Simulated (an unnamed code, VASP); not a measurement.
# Cross-check of Cu2O (Cuprite) between VASP and the unnamed code, part 2 of 2

Wanted: the spread between two codes on one cell, functional and k mesh. The structure shown comes from an earlier run, which isn't shown and may have moved the atoms alone.

VASP 6.6.1 and the unnamed code.

So far: Starting point; the unnamed code: elastic constants, PBEsol.

### 3. VASP: elastic constants, PBEsol

Level of this step: PBEsol, no spin polarisation; plane waves and PAW (Cu, O) (VASP).

The same cell, functional, mesh and smearing now go to VASP, with its own data sets.

Lines of VASP's logs that name or quote its potential files are left out.

Contents of INCAR:

```
SYSTEM = Cu2O
PREC = Accurate
ENCUT = 600
EDIFF = 1E-08
NELM = 120
ISMEAR = 0
SIGMA = 0.02
LREAL = .FALSE.
ALGO = Normal
GGA = PS
NBANDS = 34
LASPH = .TRUE.
LORBIT = 11
LWAVE = .FALSE.
LCHARG = .FALSE.
ISIF = 3
IBRION = 6
NFREE = 2
POTIM = 0.015
NSW = 1
GGA_COMPAT = .FALSE.
EFERMI = MIDGAP
KPAR = 2
```

Contents of POSCAR:

```
Cu2O
1.0
    4.2223526636      0.0000000000      0.0000000000
    0.0000000000      4.2223526636      0.0000000000
    0.0000000000      0.0000000000      4.2223526636
Cu O
4 2
Direct
    0.2500000000      0.2500000000      0.2500000000
    0.2500000000      0.7500000000      0.7500000000
    0.7500000000      0.7500000000      0.2500000000
    0.7500000000      0.2500000000      0.7500000000
    0.0000000000      0.0000000000      0.0000000000
    0.5000000000      0.5000000000      0.5000000000
```

Contents of KPOINTS:

```
Automatic mesh
0
Gamma
8 8 8
0 0 0
```

The projector-augmented-wave data sets are Cu and O (PBE family, release 64).

Command:

```sh
> mpirun -np 2 vasp_std
```

Numbers of over 12 decimals in the logs are rounded to 6 here.

Log:

```text
[banner, memory and clock lines left out]
running    2 mpi-ranks, on    1 nodes
 distrk:  each k-point on    1 cores,    2 groups
 distr:  one band on    1 cores,    1 groups

 POSCAR found type information on POSCAR CuO
 POSCAR found :  2 types and       6 ions
|                                                                             |
|               ----> ADVICE to this user running VASP <----                  |
|                                                                             |
|     You enforced a specific xc type in the INCAR file but a different       |
|     [... a line on the potential file left out ...]
|     I HOPE YOU KNOW WHAT YOU ARE DOING!                                     |
|                                                                             |

 LDA part: xc-table for (Slater+PW92), standard interpolation
 POSCAR, INCAR and KPOINTS ok, starting setup
 FFT: planning ... GRIDC
 FFT: planning ... GRID_SOFT
 FFT: planning ... GRID
 WAVECAR not read
 entering main loop
       N       E                     dE             d eps       ncg     rms          rms(c)
DAV:   1     0.558934442326E+03    0.55893E+03   -0.27796E+04  2380   0.291E+03
DAV:   2     0.639122936084E+02   -0.49502E+03   -0.47949E+03  2382   0.509E+02
DAV:   3    -0.296451589732E+02   -0.93557E+02   -0.90052E+02  3304   0.243E+02
DAV:   4    -0.362396079434E+02   -0.65944E+01   -0.64852E+01  3570   0.705E+01
DAV:   5    -0.363209946125E+02   -0.81387E-01   -0.81196E-01  3322   0.983E+00    0.194E+01
DAV:   6    -0.337669050610E+02    0.25541E+01   -0.69950E+01  3104   0.161E+02    0.132E+01
DAV:   7    -0.299052322005E+02    0.38617E+01   -0.16509E+01  3080   0.101E+02    0.326E+00
DAV:   8    -0.300104806813E+02   -0.10525E+00   -0.21024E+00  3304   0.958E+00    0.161E+00
DAV:   9    -0.299816649841E+02    0.28816E-01   -0.11870E-01  3422   0.465E+00    0.814E-01
DAV:  10    -0.299714248167E+02    0.10240E-01   -0.62134E-02  3308   0.462E+00    0.279E-01
DAV:  11    -0.299700426103E+02    0.13822E-02   -0.70770E-03  3696   0.113E+00    0.531E-02
DAV:  12    -0.299700300986E+02    0.12512E-04   -0.74983E-04  2940   0.279E-01    0.304E-02
DAV:  13    -0.299700286686E+02    0.14300E-05   -0.20861E-04  3192   0.216E-01    0.150E-02
DAV:  14    -0.299700253157E+02    0.33530E-05   -0.22138E-05  3330   0.102E-01    0.447E-03
DAV:  15    -0.299700250877E+02    0.22794E-06   -0.11090E-06  3592   0.163E-02    0.240E-03
DAV:  16    -0.299700250635E+02    0.24220E-07   -0.49642E-07  3288   0.531E-03    0.203E-04
DAV:  17    -0.299700250710E+02   -0.74879E-08   -0.38585E-08  2086   0.189E-03
   1 F= -.29970025E+02 E0= -.29970025E+02  d E =-.595915E-91
[... from here on, the cycles between the ionic steps are left out ...]
   2 F= -.29968392E+02 E0= -.29968392E+02  d E =-.100427E-76
  11 F= -.29965943E+02 E0= -.29965943E+02  d E =-.275237E-88
  12 F= -.29965943E+02 E0= -.29965943E+02  d E =-.275498E-88
  13 F= -.29965943E+02 E0= -.29965943E+02  d E =-.275391E-88
  14 F= -.29968877E+02 E0= -.29968877E+02  d E =-.629897E-91
  15 F= -.29968877E+02 E0= -.29968877E+02  d E =-.630456E-91
  16 F= -.29967944E+02 E0= -.29967944E+02  d E =-.613134E-91
 Finite differences progress:
  Degree of freedom:   8/  8
  Displacement:        1/  2
  Total:              15/ 16
 bond charge predicted
       N       E                     dE             d eps       ncg     rms          rms(c)
DAV:   1    -0.299597664446E+02    0.81775E-02   -0.28125E+00  7588   0.822E+00    0.242E-01
DAV:   2    -0.299683211749E+02   -0.85547E-02   -0.93006E-02 10076   0.319E+00    0.123E-01
DAV:   3    -0.299681447467E+02    0.17643E-03   -0.35472E-03 10152   0.237E+00    0.120E-01
DAV:   4    -0.299679500107E+02    0.19474E-03   -0.82941E-04 10486   0.948E-01    0.352E-02
DAV:   5    -0.299679427868E+02    0.72240E-05   -0.21940E-04 11230   0.231E-01    0.151E-02
DAV:   6    -0.299679443802E+02   -0.15934E-05   -0.32152E-05  9588   0.881E-02    0.974E-03
DAV:   7    -0.299679441873E+02    0.19292E-06   -0.24622E-06  9644   0.251E-02    0.598E-03
DAV:   8    -0.299679439379E+02    0.24934E-06   -0.12239E-06 12584   0.303E-02    0.154E-03
DAV:   9    -0.299679439357E+02    0.22437E-08   -0.44723E-07 11422   0.112E-02    0.579E-04
DAV:  10    -0.299679439298E+02    0.59099E-08   -0.64837E-08  7832   0.398E-03
  17 F= -.29967944E+02 E0= -.29967944E+02  d E =-.614224E-91
 Finite differences progress:
  Degree of freedom:   8/  8
  Displacement:        2/  2
  Total:              16/ 16
```

From OUTCAR (step 3):

```text
ion  position               nearest neighbor table
   1  0.250  0.250  0.250-   5 1.83   6 1.83
   2  0.250  0.750  0.750-   5 1.83   6 1.83
   3  0.750  0.750  0.250-   5 1.83   6 1.83
   4  0.750  0.250  0.750-   5 1.83   6 1.83
   5  0.000  0.000  0.000-   1 1.83   2 1.83   3 1.83   4 1.83
   6  0.500  0.500  0.500-   1 1.83   2 1.83   3 1.83   4 1.83

  LATTYP: Found a simple cubic cell.
 ALAT       =     4.2223526636

 Subroutine GETGRP returns: Found 48 space group operations
 (whereof 24 operations were pure point group operations)

The static configuration has the point symmetry T_d .
 The point group associated with its full space group is O_h .

 Found     35 irreducible k-points:

   k-points           NKPTS =     35   k-points in BZ     NKDIM =     35   number of bands    NBANDS=     34

   dimension x,y,z NGX =    36 NGY =   36 NGZ =   36
   dimension x,y,z NGXF=    72 NGYF=   72 NGZF=   72

   ENCUT  =  600.0 eV  44.10 Ry    6.64 a.u.   8.43  8.43  8.43*2*pi/ulx,y,z

   NELECT =      56.0000    total number of electrons

 k-points in reciprocal lattice and weights: Automatic mesh
   0.00000000  0.00000000  0.00000000       0.002
   0.12500000  0.00000000  0.00000000       0.012
   0.25000000  0.00000000  0.00000000       0.012
   0.37500000  0.00000000  0.00000000       0.012
   0.50000000  0.00000000  0.00000000       0.006
   0.12500000  0.12500000  0.00000000       0.023
   0.25000000  0.12500000  0.00000000       0.047
   0.37500000  0.12500000  0.00000000       0.047
   0.50000000  0.12500000  0.00000000       0.023
[...]
0.50000000  0.50000000  0.37500000       0.012
   0.50000000  0.50000000  0.50000000       0.002

 average (electrostatic) potential at core
       1 -65.6991       2 -65.6991       3 -65.7126       4 -65.7126       5 -71.8397
       6 -71.8394

 E-fermi :   5.1923

 k-point     1 :       0.0000    0.0000    0.0000
  band No.  band energies     occupation
    ...
     24       3.2796      2.00000
     25       3.2823      2.00000
     26       4.9084      2.00000
     27       4.9084      2.00000
     28       4.9093      2.00000
     29       5.4753      0.00000
     30       5.9994      0.00000
     31       6.0001      0.00000
     32      12.9496      0.00000
     33      12.9729      0.00000
    ...

 k-point     2 :       0.1250    0.0000    0.0000
  band No.  band energies     occupation
    ...
     24       3.2612      2.00000
     25       3.2672      2.00000
     26       4.2660      2.00000
     27       4.8676      2.00000
     28       4.8688      2.00000
     29       5.6136      0.00000
     30       6.2648      0.00000
     31       6.6916      0.00000
     32      12.6235      0.00000
     33      12.8675      0.00000
    ...

 k-point     3 :       0.2500    0.0000    0.0000
  band No.  band energies     occupation
    ...
     24       3.2912      2.00000
     25       3.2985      2.00000
     26       3.4619      2.00000
     27       4.7502      2.00000
     28       4.7532      2.00000
     29       6.0081      0.00000
     30       6.9521      0.00000
     31       7.4854      0.00000
     32      11.8975      0.00000
     33      12.3543      0.00000
    ...

 Eigenvectors and eigenvalues of the dynamical matrix
 ----------------------------------------------------

   1 f  =   19.823620 THz   124.555476 2PiTHz  661.244778 cm-1    81.983867 meV
             X         Y         Z           dx          dy          dz
      1.055588  1.055588  1.055588    -0.132297   -0.132297   -0.154957
      1.055588  3.166764  3.166764     0.132297   -0.132297   -0.154957
      3.166764  3.166764  1.055588     0.132297    0.132297   -0.154957
      3.166764  1.055588  3.166764    -0.132297    0.132297   -0.154957
      0.000000  0.000000  0.000000    -0.000000   -0.000000    0.618034
      2.111176  2.111176  2.111176    -0.000000   -0.000000    0.618034

   2 f  =   19.823620 THz   124.555476 2PiTHz  661.244778 cm-1    81.983867 meV
             X         Y         Z           dx          dy          dz
      1.055588  1.055588  1.055588    -0.155403   -0.132820   -0.132744
      1.055588  3.166764  3.166764    -0.154509    0.131773    0.131850
      3.166764  3.166764  1.055588    -0.155403   -0.132820    0.132744
      3.166764  1.055588  3.166764    -0.154509    0.131773   -0.131850
      0.000000  0.000000  0.000000     0.618031    0.002088    0.000000
      2.111176  2.111176  2.111176     0.618031    0.002088    0.000000

   3 f  =   19.823620 THz   124.555476 2PiTHz  661.244778 cm-1    81.983867 meV
             X         Y         Z           dx          dy          dz
      1.055588  1.055588  1.055588     0.131773    0.154509    0.131850
      1.055588  3.166764  3.166764    -0.132820    0.155403    0.132744
      3.166764  3.166764  1.055588     0.131773    0.154509   -0.131850
      3.166764  1.055588  3.166764    -0.132820    0.155403   -0.132744
      0.000000  0.000000  0.000000     0.002088   -0.618031   -0.000000
      2.111176  2.111176  2.111176     0.002088   -0.618031    0.000000

   4 f  =   16.182590 THz   101.678209 2PiTHz  539.793087 cm-1    66.925783 meV
             X         Y         Z           dx          dy          dz
      1.055588  1.055588  1.055588     0.000000    0.000000    0.000000
      1.055588  3.166764  3.166764     0.000000   -0.000000   -0.000000
      3.166764  3.166764  1.055588     0.000000   -0.000000   -0.000000
      3.166764  1.055588  3.166764     0.000000   -0.000000    0.000000
      0.000000  0.000000  0.000000     0.628735   -0.322760    0.022750
      2.111176  2.111176  2.111176    -0.628735    0.322760   -0.022750

   5 f  =   16.182590 THz   101.678209 2PiTHz  539.793087 cm-1    66.925783 meV
             X         Y         Z           dx          dy          dz
      1.055588  1.055588  1.055588    -0.000000   -0.000000   -0.000000
      1.055588  3.166764  3.166764    -0.000000   -0.000000   -0.000000
      3.166764  3.166764  1.055588    -0.000000   -0.000000    0.000000
      3.166764  1.055588  3.166764    -0.000000    0.000000   -0.000000
      0.000000  0.000000  0.000000    -0.322183   -0.629092   -0.021024
      2.111176  2.111176  2.111176     0.322183    0.629092    0.021024

   6 f  =   16.182590 THz   101.678209 2PiTHz  539.793087 cm-1    66.925783 meV
             X         Y         Z           dx          dy          dz
      1.055588  1.055588  1.055588     0.000000    0.000000    0.000000
      1.055588  3.166764  3.166764     0.000000   -0.000000   -0.000000
      3.166764  3.166764  1.055588    -0.000000   -0.000000   -0.000000
      3.166764  1.055588  3.166764     0.000000   -0.000000    0.000000
      0.000000  0.000000  0.000000     0.029837    0.008328   -0.706428
      2.111176  2.111176  2.111176    -0.029837   -0.008328    0.706428

   7 f  =   10.953166 THz    68.820772 2PiTHz  365.358294 cm-1    45.298635 meV
             X         Y         Z           dx          dy          dz
      1.055588  1.055588  1.055588     0.288675    0.288675    0.288675
      1.055588  3.166764  3.166764     0.288675   -0.288675   -0.288675
      3.166764  3.166764  1.055588    -0.288675   -0.288675    0.288675
      3.166764  1.055588  3.166764    -0.288675    0.288675   -0.288675
      0.000000  0.000000  0.000000    -0.000000    0.000000    0.000000
      2.111176  2.111176  2.111176     0.000000   -0.000000   -0.000000

   8 f  =    4.318920 THz    27.136572 2PiTHz  144.063651 cm-1    17.861608 meV
             X         Y         Z           dx          dy          dz
      1.055588  1.055588  1.055588     0.245273    0.315638   -0.153360
      1.055588  3.166764  3.166764    -0.238832    0.349877   -0.119121
      3.166764  3.166764  1.055588    -0.391518   -0.321153    0.033565
      3.166764  1.055588  3.166764     0.397959   -0.286914   -0.000675
      0.000000  0.000000  0.000000    -0.013044   -0.058166    0.242589
      2.111176  2.111176  2.111176    -0.013044   -0.058166    0.242589

   9 f  =    4.318920 THz    27.136572 2PiTHz  144.063651 cm-1    17.861608 meV
             X         Y         Z           dx          dy          dz
      1.055588  1.055588  1.055588     0.374633    0.092402    0.367807
      1.055588  3.166764  3.166764    -0.401907   -0.052581    0.222825
      3.166764  3.166764  1.055588     0.218161   -0.064069   -0.397244
      3.166764  1.055588  3.166764    -0.245436   -0.209052   -0.252261
      0.000000  0.000000  0.000000     0.055232    0.236219    0.059609
      2.111176  2.111176  2.111176     0.055232    0.236219    0.059609

  10 f  =    4.318920 THz    27.136572 2PiTHz  144.063651 cm-1    17.861608 meV
             X         Y         Z           dx          dy          dz
      1.055588  1.055588  1.055588    -0.135240    0.332616    0.244942
      1.055588  3.166764  3.166764     0.015106   -0.305973   -0.393647
      3.166764  3.166764  1.055588    -0.133858    0.333997   -0.244682
      3.166764  1.055588  3.166764     0.013724   -0.304592    0.393907
      0.000000  0.000000  0.000000     0.243274   -0.056749   -0.000526
      2.111176  2.111176  2.111176     0.243274   -0.056749   -0.000526

  11 f  =    2.474133 THz    15.545435 2PiTHz   82.528187 cm-1    10.232186 meV
             X         Y         Z           dx          dy          dz
      1.055588  1.055588  1.055588     0.393575   -0.102850   -0.290725
      1.055588  3.166764  3.166764     0.393575    0.102850    0.290725
      3.166764  3.166764  1.055588    -0.393575    0.102850   -0.290725
      3.166764  1.055588  3.166764    -0.393575   -0.102850    0.290725
      0.000000  0.000000  0.000000     0.000000   -0.000000    0.000000
      2.111176  2.111176  2.111176     0.000000   -0.000000    0.000000

  12 f  =    2.474133 THz    15.545435 2PiTHz   82.528187 cm-1    10.232186 meV
             X         Y         Z           dx          dy          dz
      1.055588  1.055588  1.055588     0.108470   -0.395081    0.286611
      1.055588  3.166764  3.166764     0.108470    0.395081   -0.286611
      3.166764  3.166764  1.055588    -0.108470    0.395081    0.286611
      3.166764  1.055588  3.166764    -0.108470   -0.395081   -0.286611
      0.000000  0.000000  0.000000     0.000000    0.000000    0.000000
      2.111176  2.111176  2.111176     0.000000    0.000000    0.000000

  13 f  =    1.963410 THz    12.336467 2PiTHz   65.492298 cm-1     8.120006 meV
             X         Y         Z           dx          dy          dz
      1.055588  1.055588  1.055588     0.109139   -0.457998    0.348859
      1.055588  3.166764  3.166764    -0.109139   -0.038646   -0.070493
      3.166764  3.166764  1.055588    -0.387506    0.038646   -0.348859
      3.166764  1.055588  3.166764     0.387506    0.457998    0.070493
      0.000000  0.000000  0.000000    -0.000000    0.000000    0.000000
      2.111176  2.111176  2.111176    -0.000000    0.000000    0.000000
    [... 43 further lines ...]
      0.000000  0.000000  0.000000    -0.232413   -0.023849   -0.032344
      2.111176  2.111176  2.111176    -0.232413   -0.023849   -0.032344

 ELASTIC MODULI CONTR FROM IONIC RELAXATION (kBar)
 Direction    XX          YY          ZZ          XY          YZ          ZX
 --------------------------------------------------------------------------------
 XX          -0.0000      0.0000      0.0000     -0.0000      0.0000     -0.0000
 YY           0.0000     -0.0000      0.0000     -0.0000     -0.0000      0.0000
 ZZ           0.0000      0.0000     -0.0000      0.0000     -0.0000     -0.0000
 XY          -0.0000     -0.0000      0.0000   -744.6942      0.0000     -0.0000
 YZ           0.0000     -0.0000     -0.0000      0.0000   -744.6942     -0.0000
 ZX          -0.0000      0.0000     -0.0000     -0.0000     -0.0000   -744.6942
 --------------------------------------------------------------------------------

 TOTAL ELASTIC MODULI (kBar)
 Direction    XX          YY          ZZ          XY          YZ          ZX
 --------------------------------------------------------------------------------
 XX        1421.3448   1272.1479   1272.1479     -0.0000      0.0000     -0.0000
 YY        1272.1479   1421.3448   1272.1479     -0.0000     -0.0000      0.0000
 ZZ        1272.1479   1272.1479   1421.3448      0.0000     -0.0000     -0.0000
 XY          -0.0000     -0.0000      0.0000     27.5268      0.0000     -0.0000
 YZ           0.0000     -0.0000     -0.0000      0.0000     27.5268     -0.0000
 ZX          -0.0000      0.0000     -0.0000     -0.0000     -0.0000     27.5268
 --------------------------------------------------------------------------------

 total charge
# of ion       s       p       d       tot
------------------------------------------
    1        0.438   0.349   9.224  10.011
    2        0.438   0.349   9.224  10.011
    3        0.438   0.349   9.224  10.011
    4        0.438   0.349   9.224  10.011
    5        1.535   3.484   0.000   5.019
    6        1.535   3.484   0.000   5.019
--------------------------------------------------
tot          4.822   8.365  36.896  50.083

[... 2 further parts left out ...]
```

CONTCAR:

```
Cu2O
   1.00000000000000
     4.2223526635999997    0.0000000000000000    0.0000000000000000
     0.0000000000000000    4.2223526635999997    0.0000000000000000
     0.0000000000000000    0.0000000000000000    4.2223526635999997
  Cu              O
     4     2
Direct
     0.2500000000000000    0.2500000000000000    0.2500000000000000
     0.2500000000000000    0.7500000000000000    0.7500000000000000
     0.7500000000000000    0.7500000000000000    0.2500000000000000
     0.7500000000000000    0.2500000000000000    0.7500000000000000
    -0.0035525218273006    0.0000000000000000    0.0000000000000000
     0.5000000000000000    0.5000000000000000    0.5000000000000000
```

Levels, forces or a CONTCAR printed for this step are those of its last displaced cell, not of the structure at rest.

### 4. Comparison

Known differences besides the potentials themselves: the data sets hold 88 valence electrons in the unnamed code (on its default PAW (the set named soft_2) files) and 56 in VASP; the cutoff is 420 eV in the unnamed code and 600 eV in VASP; the unnamed code makes its cores anew for this functional, VASP keeps those of its PBE data sets; VASP takes each elastic constant from one size of strain, the unnamed code from those that its log lists. Total energies have different zeros and are not compared.

Both answers:

| quantity | unnamed code | VASP | difference |
| --- | --- | --- | --- |
| C11 (GPa) | 142.7 | 142.1 | +0.37 % |
| C22 (GPa) | 142.7 | 142.1 | +0.37 % |
| C33 (GPa) | 142.7 | 142.1 | +0.37 % |
| C12 (GPa) | 125.1 | 127.2 | -1.62 % |
| C13 (GPa) | 125.1 | 127.2 | -1.62 % |
| C23 (GPa) | 125.1 | 127.2 | -1.62 % |
| C44 (GPa) | 4.3 | 2.8 | +55.82 % |
| C55 (GPa) | 4.3 | 2.8 | +55.82 % |
| C66 (GPa) | 4.3 | 2.8 | +55.82 % |

### 5. Summary of results

```
difference in C44 (elastic constants, PBEsol) : 56 %
```

**Reading.** The difference in C44 is 56 % (elastic constants, PBEsol), beyond the 5 % picked in this series as the mark of a large difference. The data sets hold unlike numbers of valence electrons (88 in the unnamed code and 56 in VASP), so part of the differences may come from the potentials. How closely two codes agree says nothing of how well the functional describes the real material.

[Lines on the potential files, build, host, timing and source positions are cut from VASP's logs without a mark.]

[Logs are printed without paths, hosts, clocks, repeated set-up lines and the standing remarks that a program may print on its own settings, such as how far it seeks lower states.]

[Hosts, paths, dates, database ids (printed as entryN), source tags and the programs' standing remarks are cut or masked in the printed files.]

[VASP runs that did not converge can be left out without a line of their own.]
